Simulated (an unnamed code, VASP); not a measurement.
## AlAs in two plane-wave programs

One calculation is typed for both programs; each brings its own data sets. How far apart do they land? The cell is taken from a series of runs on this material, whose earlier steps may have relaxed, scaled, displaced or heated it; both programs get it as it stands.

Calculated with the unnamed code; plane waves, with VASP 6.6.1 beside it; LDA.

**1. The starting structure**

The structure is orthorhombic, space group Imm2 (No. 44). The conventional cell has a = 3.979 Å, b = 4.060 Å, c = 5.572 Å, α = 90.00°, β = 90.00°, γ = 90.00°. Nearest to Al lie 4 As at 2.44 to 2.45 Å. Nearest to As lie 4 Al at 2.44 to 2.45 Å. Farther neighbours are not listed.

**2. VASP: zone-centre phonons, LDA**

Second derivatives magnify differences that forces hide, and they need a tight electronic threshold.

Lines of VASP's logs that name or quote its potential files are left out.

The input, INCAR:

```
SYSTEM = AlAs
PREC = Accurate
ENCUT = 500
EDIFF = 1E-08
NELM = 120
ISMEAR = 0
SIGMA = 0.01
LREAL = .FALSE.
ALGO = Normal
GGA = CA
NBANDS = 10
LORBIT = 11
LWAVE = .FALSE.
LCHARG = .FALSE.
ISIF = 2
IBRION = 8
LASPH = .TRUE.
GGA_COMPAT = .FALSE.
EFERMI = MIDGAP
KPAR = 2
```

The input, POSCAR:

```
AlAs
1.0
    0.0285645566      2.8421608903      2.7858996887
    2.8421608903      0.0285645566      2.7858996887
    2.8707254468      2.8707254468     -0.0000000001
Al As
1 1
Direct
    0.9984643304      0.9984643304      0.0015356696
    0.7515356696      0.7515356696      0.7484643304
```

The input, KPOINTS:

```
Automatic mesh
0
Gamma
12 12 12
0 0 0
```

The projector-augmented-wave data sets are Al and As (LDA family, release 64).

On the command line:

```bash
mpirun -np 2 vasp_std
```

Numbers of over 12 decimals in the logs are rounded to 6 here.

What it wrote:

```text
[banner, memory and clock lines left out]
running    2 mpi-ranks, on    1 nodes
 distrk:  each k-point on    1 cores,    2 groups
 distr:  one band on    1 cores,    1 groups

 POSCAR found type information on POSCAR AlAs
 POSCAR found :  2 types and       2 ions
 LDA part: xc-table for (Slater(with rela. corr.)+CA(PZ))
 , standard interpolation
 POSCAR, INCAR and KPOINTS ok, starting setup
 FFT: planning ... GRIDC
 FFT: planning ... GRID_SOFT
 FFT: planning ... GRID
 WAVECAR not read
 entering main loop
       N       E                     dE             d eps       ncg     rms          rms(c)
DAV:   1     0.127895668933E+02    0.12790E+02   -0.29512E+03  5616   0.582E+02
DAV:   2    -0.990545834892E+01   -0.22695E+02   -0.21709E+02  7250   0.891E+01
DAV:   3    -0.108232586266E+02   -0.91780E+00   -0.91660E+00  6940   0.189E+01
DAV:   4    -0.108294310652E+02   -0.61724E-02   -0.61720E-02  6700   0.183E+00
DAV:   5    -0.108295029598E+02   -0.71895E-04   -0.71894E-04  6598   0.189E-01    0.338E+00
DAV:   6    -0.105715076127E+02    0.25800E+00   -0.42946E-01  6054   0.253E+00    0.191E+00
DAV:   7    -0.105144152326E+02    0.57092E-01   -0.19214E-01  6690   0.179E+00    0.665E-01
DAV:   8    -0.105108294602E+02    0.35858E-02   -0.13722E-02  6012   0.573E-01    0.918E-02
DAV:   9    -0.105107875153E+02    0.41945E-04   -0.77355E-04  6224   0.151E-01    0.422E-02
DAV:  10    -0.105107992925E+02   -0.11777E-04   -0.36929E-05  6182   0.334E-02    0.108E-02
DAV:  11    -0.105108005641E+02   -0.12716E-05   -0.27503E-06  6736   0.985E-03    0.623E-03
DAV:  12    -0.105108002102E+02    0.35394E-06   -0.14573E-06  6082   0.495E-03    0.989E-04
DAV:  13    -0.105108002155E+02   -0.53305E-08   -0.44394E-08  6482   0.141E-03
   1 F= -.10510800E+02 E0= -.10510800E+02  d E =0.000000E+00
 Linear response reoptimize wavefunctions to high precision
DAV:   1    -0.105108002152E+02    0.34396E-09   -0.18986E-09  6116   0.240E-04
DAV:   2    -0.105108002152E+02   -0.17053E-10   -0.71426E-11  3074   0.579E-05
 Linear response DOF=           4
 Linear response progress:
  Degree of freedom:   1/  4
       N       E                     dE             d eps       ncg     rms          rms(c)
RMM:   1    -0.711647717761E-02   -0.71165E-02    0.67070E-04 41828   0.542E-01
RMM:   2    -0.594244189288E-02    0.11740E-02   -0.48996E-04 26856   0.135E-01    0.493E-02
RMM:   3    -0.588333001947E-02    0.59112E-04   -0.15675E-05 28974   0.245E-02    0.299E-02
RMM:   4    -0.585126201834E-02    0.32068E-04   -0.10089E-05 28266   0.202E-02    0.223E-03
RMM:   5    -0.584381646382E-02    0.74456E-05   -0.30057E-07 29883   0.292E-03    0.671E-04
RMM:   6    -0.584113789087E-02    0.26786E-05   -0.13828E-09 29817   0.844E-04    0.228E-04
RMM:   7    -0.584072181922E-02    0.41607E-06   -0.80466E-10 30079   0.226E-04    0.418E-05
RMM:   8    -0.584069239087E-02    0.29428E-07    0.18002E-08 30500   0.405E-05    0.173E-05
RMM:   9    -0.584069959777E-02   -0.72069E-08    0.12580E-08 30723   0.179E-05    0.250E-06
 first order change of Fermi-energy   0.36663E-05
 force on displaced ion       1 direction 1 :  -9.315   0.140   0.000
 Linear response progress:
  Degree of freedom:   2/  4
       N       E                     dE             d eps       ncg     rms          rms(c)
RMM:   1    -0.688425274689E-02   -0.68843E-02    0.10816E-03 13006   0.533E-01
RMM:   2    -0.586743306485E-02    0.10168E-02   -0.45917E-04  8675   0.132E-01    0.488E-02
RMM:   3    -0.580251155173E-02    0.64922E-04   -0.12110E-05  9251   0.241E-02    0.297E-02
RMM:   4    -0.576210285813E-02    0.40409E-04   -0.88825E-06  9078   0.201E-02    0.209E-03
RMM:   5    -0.575499119321E-02    0.71117E-05   -0.24185E-07  9520   0.275E-03    0.702E-04
RMM:   6    -0.575220488025E-02    0.27863E-05   -0.25190E-08  9508   0.832E-04    0.232E-04
RMM:   7    -0.575179363417E-02    0.41125E-06   -0.76309E-09  9563   0.208E-04    0.563E-05
RMM:   8    -0.575177463687E-02    0.18997E-07   -0.10473E-09  9680   0.454E-05    0.154E-05
RMM:   9    -0.575177322297E-02    0.14139E-08   -0.11486E-10  9884   0.152E-05    0.385E-06
 first order change of Fermi-energy   0.33739E+00
 force on displaced ion       1 direction 3 :  -0.000  -0.000  -9.208
 Linear response progress:
  Degree of freedom:   3/  4
       N       E                     dE             d eps       ncg     rms          rms(c)
RMM:   1    -0.460749301879E-01   -0.46075E-01    0.85612E-02 40588   0.118E+00
RMM:   2    -0.461387036315E-01   -0.63773E-04   -0.90962E-04 27773   0.201E-01    0.882E-02
RMM:   3    -0.462833504849E-01   -0.14465E-03   -0.77582E-05 28666   0.443E-02    0.498E-02
RMM:   4    -0.466522014207E-01   -0.36885E-03   -0.64821E-05 28204   0.391E-02    0.637E-03
RMM:   5    -0.466453515437E-01    0.68499E-05   -0.19174E-06 29599   0.777E-03    0.219E-03
RMM:   6    -0.466403080125E-01    0.50435E-05   -0.17377E-08 30492   0.112E-03    0.127E-03
RMM:   7    -0.466373572281E-01    0.29508E-05   -0.23256E-09 30225   0.368E-04    0.183E-04
RMM:   8    -0.466372512757E-01    0.10595E-06    0.51317E-09 30962   0.858E-05    0.179E-05
RMM:   9    -0.466372766604E-01   -0.25385E-07    0.12262E-08 31256   0.255E-05    0.320E-06
RMM:  10    -0.466372883590E-01   -0.11699E-07    0.77454E-09 31841   0.116E-05    0.224E-06
RMM:  11    -0.466372881816E-01    0.17734E-09    0.12325E-08 27250   0.930E-06    0.476E-07
 first order change of Fermi-energy   0.52733E-04
 force on displaced ion       2 direction 1 :  -9.316   0.141   0.000
 Linear response progress:
  Degree of freedom:   4/  4
       N       E                     dE             d eps       ncg     rms          rms(c)
RMM:   1    -0.459333207618E-01   -0.45933E-01    0.83815E-02 12796   0.117E+00
RMM:   2    -0.460357554427E-01   -0.10243E-03   -0.88119E-04  8932   0.197E-01    0.863E-02
RMM:   3    -0.461763351744E-01   -0.14058E-03   -0.70234E-05  9214   0.430E-02    0.489E-02
RMM:   4    -0.465351879065E-01   -0.35885E-03   -0.59189E-05  9046   0.379E-02    0.617E-03
RMM:   5    -0.465288526044E-01    0.63353E-05   -0.18265E-06  9464   0.734E-03    0.213E-03
RMM:   6    -0.465235596084E-01    0.52930E-05   -0.36897E-08  9713   0.108E-03    0.120E-03
RMM:   7    -0.465209141561E-01    0.26455E-05   -0.18167E-09  9679   0.350E-04    0.195E-04
RMM:   8    -0.465206956843E-01    0.21847E-06   -0.12566E-09  9895   0.914E-05    0.218E-05
RMM:   9    -0.465206660280E-01    0.29656E-07   -0.50711E-10  9992   0.260E-05    0.107E-05
RMM:  10    -0.465207015547E-01   -0.35527E-07    0.47761E-10 10083   0.150E-05    0.198E-06
RMM:  11    -0.465207004243E-01    0.11304E-08    0.62459E-09  8747   0.101E-05    0.823E-07
 first order change of Fermi-energy  -0.33688E+00
 force on displaced ion       2 direction 3 :  -0.000  -0.000  -9.209
 Linear response finished
```

Hardware: 2 MPI ranks of Intel Xeon Platinum 8375C at 2.90GHz (Ice Lake), shared host.

From OUTCAR (step 2):

```text
ion  position               nearest neighbor table
   1  0.998  0.998  0.002-   2 2.44   2 2.44   2 2.45   2 2.45
   2  0.752  0.752  0.748-   1 2.44   1 2.44   1 2.45   1 2.45

  LATTYP: Found a body centered orthorhombic cell.
 ALAT       =     3.9790260942
 B/A-ratio  =     1.0203046586
 C/A-ratio  =     1.4002922438

 Subroutine GETGRP returns: Found  4 space group operations
 (whereof  4 operations were pure point group operations)

The static configuration has the point symmetry C_2v.

 Found    280 irreducible k-points:

   k-points           NKPTS =    280   k-points in BZ     NKDIM =    280   number of bands    NBANDS=     10

   dimension x,y,z NGX =    30 NGY =   30 NGZ =   30
   dimension x,y,z NGXF=    60 NGYF=   60 NGZF=   60

   ENCUT  =  500.0 eV  36.75 Ry    6.06 a.u.   7.26  7.26  7.40*2*pi/ulx,y,z

   NELECT =       8.0000    total number of electrons

 k-points in reciprocal lattice and weights: Automatic mesh
   0.00000000  0.00000000  0.00000000       0.001
   0.08333333  0.00000000 -0.00000000       0.002
   0.16666667 -0.00000000  0.00000000       0.002
   0.25000000 -0.00000000 -0.00000000       0.002
   0.33333333 -0.00000000  0.00000000       0.002
   0.41666667 -0.00000000 -0.00000000       0.002
   0.50000000 -0.00000000 -0.00000000       0.001
   0.08333333  0.08333333  0.00000000       0.001
   0.16666667  0.08333333  0.00000000       0.002
[...]
0.25000000  0.25000000  0.50000000       0.001
  -0.25000000  0.25000000  0.50000000       0.001

 average (electrostatic) potential at core
       1 -74.3030       2 -52.9366

  Total       -0.1976840     -0.1976840      0.0938670     -0.2975476      0.0000000      0.0000000
  in kB       -7.0377381     -7.0377381      3.3417563    -10.5929784      0.0000000      0.0000000
  external PRESSURE =      -3.5779066 kB  Pullay stress =       0.0000000 kB

  energy-cutoff  :      500.00
  volume of cell :       45.00
      direct lattice vectors                 reciprocal lattice vectors
     0.028564557  2.842160890  2.785899689    -0.177708506  0.177708506  0.179475235
     2.842160890  0.028564557  2.785899689     0.177708506 -0.177708506  0.179475235
     2.870725447  2.870725447 -0.000000000     0.174172003  0.174172003 -0.179475235

 POSITION                                       TOTAL-FORCE (eV/Angst)
 -----------------------------------------------------------------------------------
      2.87073      2.87073      5.56324        -0.000000     -0.000000     -0.003118
      4.30609      4.30609      4.18741         0.000000      0.000000      0.003118
 -----------------------------------------------------------------------------------
    total drift:                                0.000000      0.000000      0.000076

 Eigenvectors and eigenvalues of the dynamical matrix
 ----------------------------------------------------

   1 f  =   10.793270 THz    67.816114 2PiTHz  360.024729 cm-1    44.637357 meV
             X         Y         Z           dx          dy          dz
      2.870725  2.870725  5.563243     0.606302   -0.606302    0.000000
      4.306088  4.306088  4.187406    -0.363866    0.363866   -0.000000

   2 f  =   10.651107 THz    66.922877 2PiTHz  355.282674 cm-1    44.049418 meV
             X         Y         Z           dx          dy          dz
      2.870725  2.870725  5.563243     0.000000    0.000000    0.857436
      4.306088  4.306088  4.187406    -0.000000   -0.000000   -0.514591

   3 f  =   10.631964 THz    66.802599 2PiTHz  354.644141 cm-1    43.970250 meV
             X         Y         Z           dx          dy          dz
      2.870725  2.870725  5.563243     0.606315    0.606315   -0.000000
      4.306088  4.306088  4.187406    -0.363844   -0.363844    0.000000

   4 f/i=    0.000084 THz     0.000528 2PiTHz    0.002804 cm-1     0.000348 meV
             X         Y         Z           dx          dy          dz
      2.870725  2.870725  5.563243    -0.363844   -0.363844    0.000000
      4.306088  4.306088  4.187406    -0.606315   -0.606315    0.000000

   5 f/i=    0.000305 THz     0.001919 2PiTHz    0.010188 cm-1     0.001263 meV
             X         Y         Z           dx          dy          dz
      2.870725  2.870725  5.563243    -0.363866    0.363866   -0.000000
      4.306088  4.306088  4.187406    -0.606302    0.606302   -0.000000

   6 f/i=    0.000396 THz     0.002489 2PiTHz    0.013216 cm-1     0.001639 meV
             X         Y         Z           dx          dy          dz
      2.870725  2.870725  5.563243     0.000000   -0.000000   -0.514591
      4.306088  4.306088  4.187406     0.000000   -0.000000   -0.857436

 ELASTIC MODULI CONTR FROM IONIC RELAXATION (kBar)
 Direction    XX          YY          ZZ          XY          YZ          ZX
 --------------------------------------------------------------------------------
 XX          -0.4670     -0.4670     -0.9186     10.4994      0.0000     -0.0000
 YY          -0.4670     -0.4670     -0.9186     10.4994     -0.0000      0.0000
 ZZ          -0.9186     -0.9186     -1.8069     20.6525      0.0000      0.0000
 XY          10.4994     10.4994     20.6525   -236.0586      0.0000      0.0000
 YZ           0.0000     -0.0000      0.0000      0.0000   -231.1906     22.1001
 ZX          -0.0000      0.0000      0.0000      0.0000     22.1001   -222.0681
 --------------------------------------------------------------------------------
```

**3. The unnamed code: zone-centre phonons, LDA**

The unnamed code runs on its PAW soft_1 files.

The same cell, functional (in two slightly different forms) and mesh now go to the unnamed code, which takes its cutoff from its data sets.

The input, input.yaml:

```yaml
crystal:
  lattice:
    - [0.0285645566, 2.8421608903, 2.7858996887]
    - [2.8421608903, 0.0285645566, 2.7858996887]
    - [2.8707254468, 2.8707254468, -1.0e-10]
  atoms:
    - { symbol: Al, position: [-0.0015356696, -0.0015356696, 0.0015356696] }
    - { symbol: As, position: [0.7515356696, 0.7515356696, 0.7484643304] }
kpoints:
  mp_grid: { grid: [12, 12, 12] }
hamiltonian:
  xc: lda
  pseudopotentials: { kind: paw, paw: { folder: soft_1 }, xc_functional: pbe }
scf:
  occupations: { method: fixed }
output:
  eigenvalues: true
phonons:
  method: dfpt
```

On the command line:

```bash
dft run input.yaml --threads 4 --pin off --max-ram 10240MiB --backend cpu --events-out ev --progress --plain --runs-dir out
```

What it wrote:

```text
zone centre: on kpoints.mp_grid the ground state, and the responses unless they are solved on pairs of k-points, stand on 476 of the mesh's 1728 k-points, reduced under 2 symmetry operations, with k and −k counted as one. Each operation leaves every solved displacement unchanged or reverses it
Engine: dft, aarch64-unknown-linux-gnu
Pseudopotentials: kind: paw
Pseudopotential: Al, paw, valence charge 3, recommended cutoff 420 eV (normal), soft_1/Al.paw
Pseudopotential: As, paw, valence charge 15, recommended cutoff 420 eV (normal), soft_1/As.paw
Functional definition: SPW92
  exchange = slater_x
  correlation = pw_c
Crystal: 2 atoms, lattice volume = 45.004 Å³
Basis set: ecut = 420 eV, 893 PW (Γ), exchange–correlation on 60×60×60 points (8 copies of the dense FFT grid, shifted against one another)
Bands: 13, of which v1, the nominal top of the filled ones, is band 9 counted from 1 (8 counted from 0)
Symmetry: 4 space group operations
k-points: 476 of 1728 (irreducible under 2 space group operations, time reversal used)
Non-local potential: Al, projectors of the file, l = 0: 2, l = 1: 2, l = 2: 1
Non-local potential: As, projectors of the file, l = 0: 2, l = 1: 2, l = 2: 3, l = 3: 1
PAW form: soft (Blöchl's): semilocal exchange-correlation on the pseudo side does not see the compensation charge
PAW frozen core: Al, regenerated for the run's functional, and the local potential with it (the file was generated under x = pbe(κ = 0.804, μ = 0.219515), c = pbe(β = 0.066725))
PAW frozen core: As, regenerated for the run's functional, and the local potential with it (the file was generated under x = pbe(κ = 0.804, μ = 0.219515), c = pbe(β = 0.066725))
PAW one-centre angular grid: Al, 110 points (default); XC on 64 Gauss nodes
PAW one-centre angular grid: As, 590 points (default); XC on 64 Gauss nodes
Initial density: superposition of atomic densities (chi_scale 0.1, normalization cell, long waves kept (reshape's long-wave potential 0.00 eV rms))
Initial wavefunctions: pseudopotential atomic-orbital guess
Functional: x = slater, c = lda
SCF iter   1: F=—  HF=-5287.750696 eV  |F-HF|=—  |Δ(HF+E_count)|=         —  Δρ=3.75e-2  dr2=7.62e-1  ethr=3.10e-3  ⟨swp⟩=4.6  Hψ=31902  notcnv=0  defer=842
preconditioner: auto → none  [insulator: Δε(μ)=1.762 eV  Ē_g=10.163 eV  n_scr=14 (ndim 8)  ℏωp=15.7 eV  f_vac=0.000  ε∞_Penn≈3.4]
SCF iter   2: F=—  HF=-5287.518533 eV  |F-HF|=—  |Δ(HF+E_count)|=   2.32e-1  Δρ=1.57e-2  dr2=8.29e-2  ethr=3.10e-3  ⟨swp⟩=2.1  Hψ=11447  notcnv=0  defer=851
SCF iter   3: F=—  HF=-5287.493566 eV  |F-HF|=—  |Δ(HF+E_count)|=   2.50e-2  Δρ=4.25e-3  dr2=8.42e-3  ethr=4.60e-4  ⟨swp⟩=2.6  Hψ=11307  notcnv=0  defer=895
SCF iter   4: F=—  HF=-5287.490060 eV  |F-HF|=—  |Δ(HF+E_count)|=   3.51e-3  Δρ=9.08e-4  dr2=2.10e-4  ethr=4.68e-5  ⟨swp⟩=2.0  Hψ=11396  notcnv=0  defer=952
SCF iter   5: F=—  HF=-5287.490015 eV  |F-HF|=—  |Δ(HF+E_count)|=   4.53e-5  Δρ=1.69e-4  dr2=4.87e-6  ethr=1.16e-6  ⟨swp⟩=3.0  Hψ=9155  notcnv=0  defer=952
SCF iter   6: F=—  HF=-5287.490015 eV  |F-HF|=—  |Δ(HF+E_count)|=   2.56e-7  Δρ=2.07e-5  dr2=6.91e-8  ethr=2.70e-8  ⟨swp⟩=2.0  Hψ=10273  notcnv=0  defer=1
SCF iter   7: F=—  HF=-5287.490015 eV  |F-HF|=—  |Δ(HF+E_count)|=   1.02e-7  Δρ=8.10e-7  dr2=2.01e-10  ethr=3.84e-10  ⟨swp⟩=2.2  Hψ=9580  notcnv=0
SCF iter   8: F=-5287.490015 eV  HF=-5287.490015 eV  |F-HF|=9.09e-13  |Δ(HF+E_count)|=  1.15e-10  Δρ=1.12e-7  dr2=3.41e-12  ethr=1.00e-12  ⟨swp⟩=7.4  Hψ=36265  notcnv=0
SCF 1 converged in 8 iterations: F = -5287.490015 eV  dr2 = 3.41e-12
  greatest PAW one-centre occupation: 0.999 electrons in one spin orbital (limit 2), on the As atom at site 1 (counted from 0), in its partial waves of l = 2
DFPT response loops at Γ: preconditioner auto → none (the input reference at scf.mixing.eps_inf says where Resta's filter doesn't serve); β = 0.50; Broyden in place of MSR1
SCF converged after 8 iterations
Free energy (F): -5287.490015 eV
Harris-Foulkes:  -5287.490015 eV  (|F-HF|=9.09e-13)
Internal energy: -5287.490015 eV  (E = F + TS)
E sigma→0 (E₀):  -5287.490015 eV
Fermi energy:    6.004783 eV
--- Per-component energies (eV) ---
  E_band       = -275.894446
  E_kinetic    = 121.521163
  E_local      = -2380.941470  (includes V_loc(G=0)·N_el)
  E_nonlocal   = -378.921340
  E_hartree    = 1294.251295
  E_xc         = -107.851344
  E_vxc        = -103.805201  (∫ρ·V_xc dr)
  E_paw        = -2377.607388  (= ΣΔE_a)
  E_vpaw       = -122.250110  (= ΣTr[D̂ρ^β])
  E_aug_tail   = -0.000013  (compensation charges beyond the density's cutoff)
  E_ewald      = -1460.071863
  E_core_change = 2.130946  (= ΣΔE_core)
  E_smearing   = -0.000000  (= −TS)
  E_closure    = -0.000000  (closes the sum)
  Σ components = -5287.490015   (vs F -5287.490015, Δ=0.00e0)
--- Band table (eV; the first three rows and the last of 476) ---
  k-point 0: bands = [... 5 lower, -6.0057, 5.8355, 5.9958, 6.0048, 7.8394, 10.1283, 10.2210, 10.3515]
  k-point 1: bands = [... 5 lower, -5.9382, 5.0788, 5.8861, 5.9154, 8.4193, 10.2370, 10.3427, 10.4820]
  k-point 2: bands = [... 5 lower, -5.7417, 3.7578, 5.7170, 5.7190, 8.7324, 10.5904, 10.7517, 11.0421]
  k-point 475: bands = [... 5 lower, -3.9988, 0.5710, 3.5598, 3.7916, 7.1978, 8.0613, 16.1327, 16.2141]
--- Phonons (Γ-DFPT): 4 representative perturbations + reference, on 476 of 1728 k-points (Σ response iterations 12) ---
  k mesh reduced under 2 symmetry operations, with k and −k counted as one. Each operation leaves every solved displacement unchanged or reverses it
  ASR residual: 3.435e-5 → 0.000e0 eV/Å²; symmetrization residual: 9.381e-7 eV/Å²
  ASR residual per site (eV/Å²): 3.43e-5 2.93e-5
  Γ frequencies (cm⁻¹): 0.00 0.00 0.00 352.13 352.87 357.46
  non-analytic LO–TO correction: not included (Born effective charges unavailable; polar crystals: no LO–TO splitting at Γ)
```

The job ended after 28 s (4 threads of Arm Neoverse V2, shared host; peak memory 1 GiB).

**4. Differences**

Known differences besides the potentials themselves: the two LDA forms differ slightly; fixed occupations in the unnamed code, narrow Gaussian smearing in VASP; the data sets hold 18 valence electrons in the unnamed code (on its PAW soft_1 files) and 8 in VASP; the cutoff is 420 eV in the unnamed code and 500 eV in VASP; VASP's log shows a relativistic correction to its local exchange, the unnamed code's none. Total energies have different zeros and are not compared.

Both answers:

```
             quantity  unnamed  VASP  difference
optical mode 1 (cm⁻¹)   352.1  354.6     -0.71 %
optical mode 2 (cm⁻¹)   352.9  355.3     -0.68 %
optical mode 3 (cm⁻¹)   357.5  360.0     -0.71 %
```

Modes are paired by rising frequency, not by their patterns, so a pair may set unlike modes beside each other; they are those without the splitting of longitudinal modes.

**5. Outcome**

```yaml
r_m_s_difference_of_the_optical_zone_centre_modes_each_program_s_sorted_by_frequency_zone_centre_phonons_lda: 2.5 cm⁻¹
difference_in_optical_mode_3_zone_centre_phonons_lda: -0.7 %
```

**Reading.** The r.m.s. difference of the optical zone-centre modes, each program's sorted by frequency is 2.5 cm⁻¹ (zone-centre phonons, LDA). The data sets hold unlike numbers of valence electrons (18 in the unnamed code and 8 in VASP), so part of the differences may come from the potentials. Among the rows given in per cent, the largest difference of the zone-centre phonons, LDA pair is in optical mode 3, -0.7 %. How closely two codes agree says nothing of how well the functional describes the real material.

[Lines on the potential files, build, host, timing and source positions are cut from VASP's logs without a mark.]

[Logs are printed without paths, hosts, clocks, repeated set-up lines and the standing remarks that a program may print on its own settings, such as how far it seeks lower states.]

[Hosts, paths, dates, database ids (printed as entryN), source tags and the programs' standing remarks are cut or masked in the printed files.]

[VASP runs that did not converge can be left out without a line of their own.]
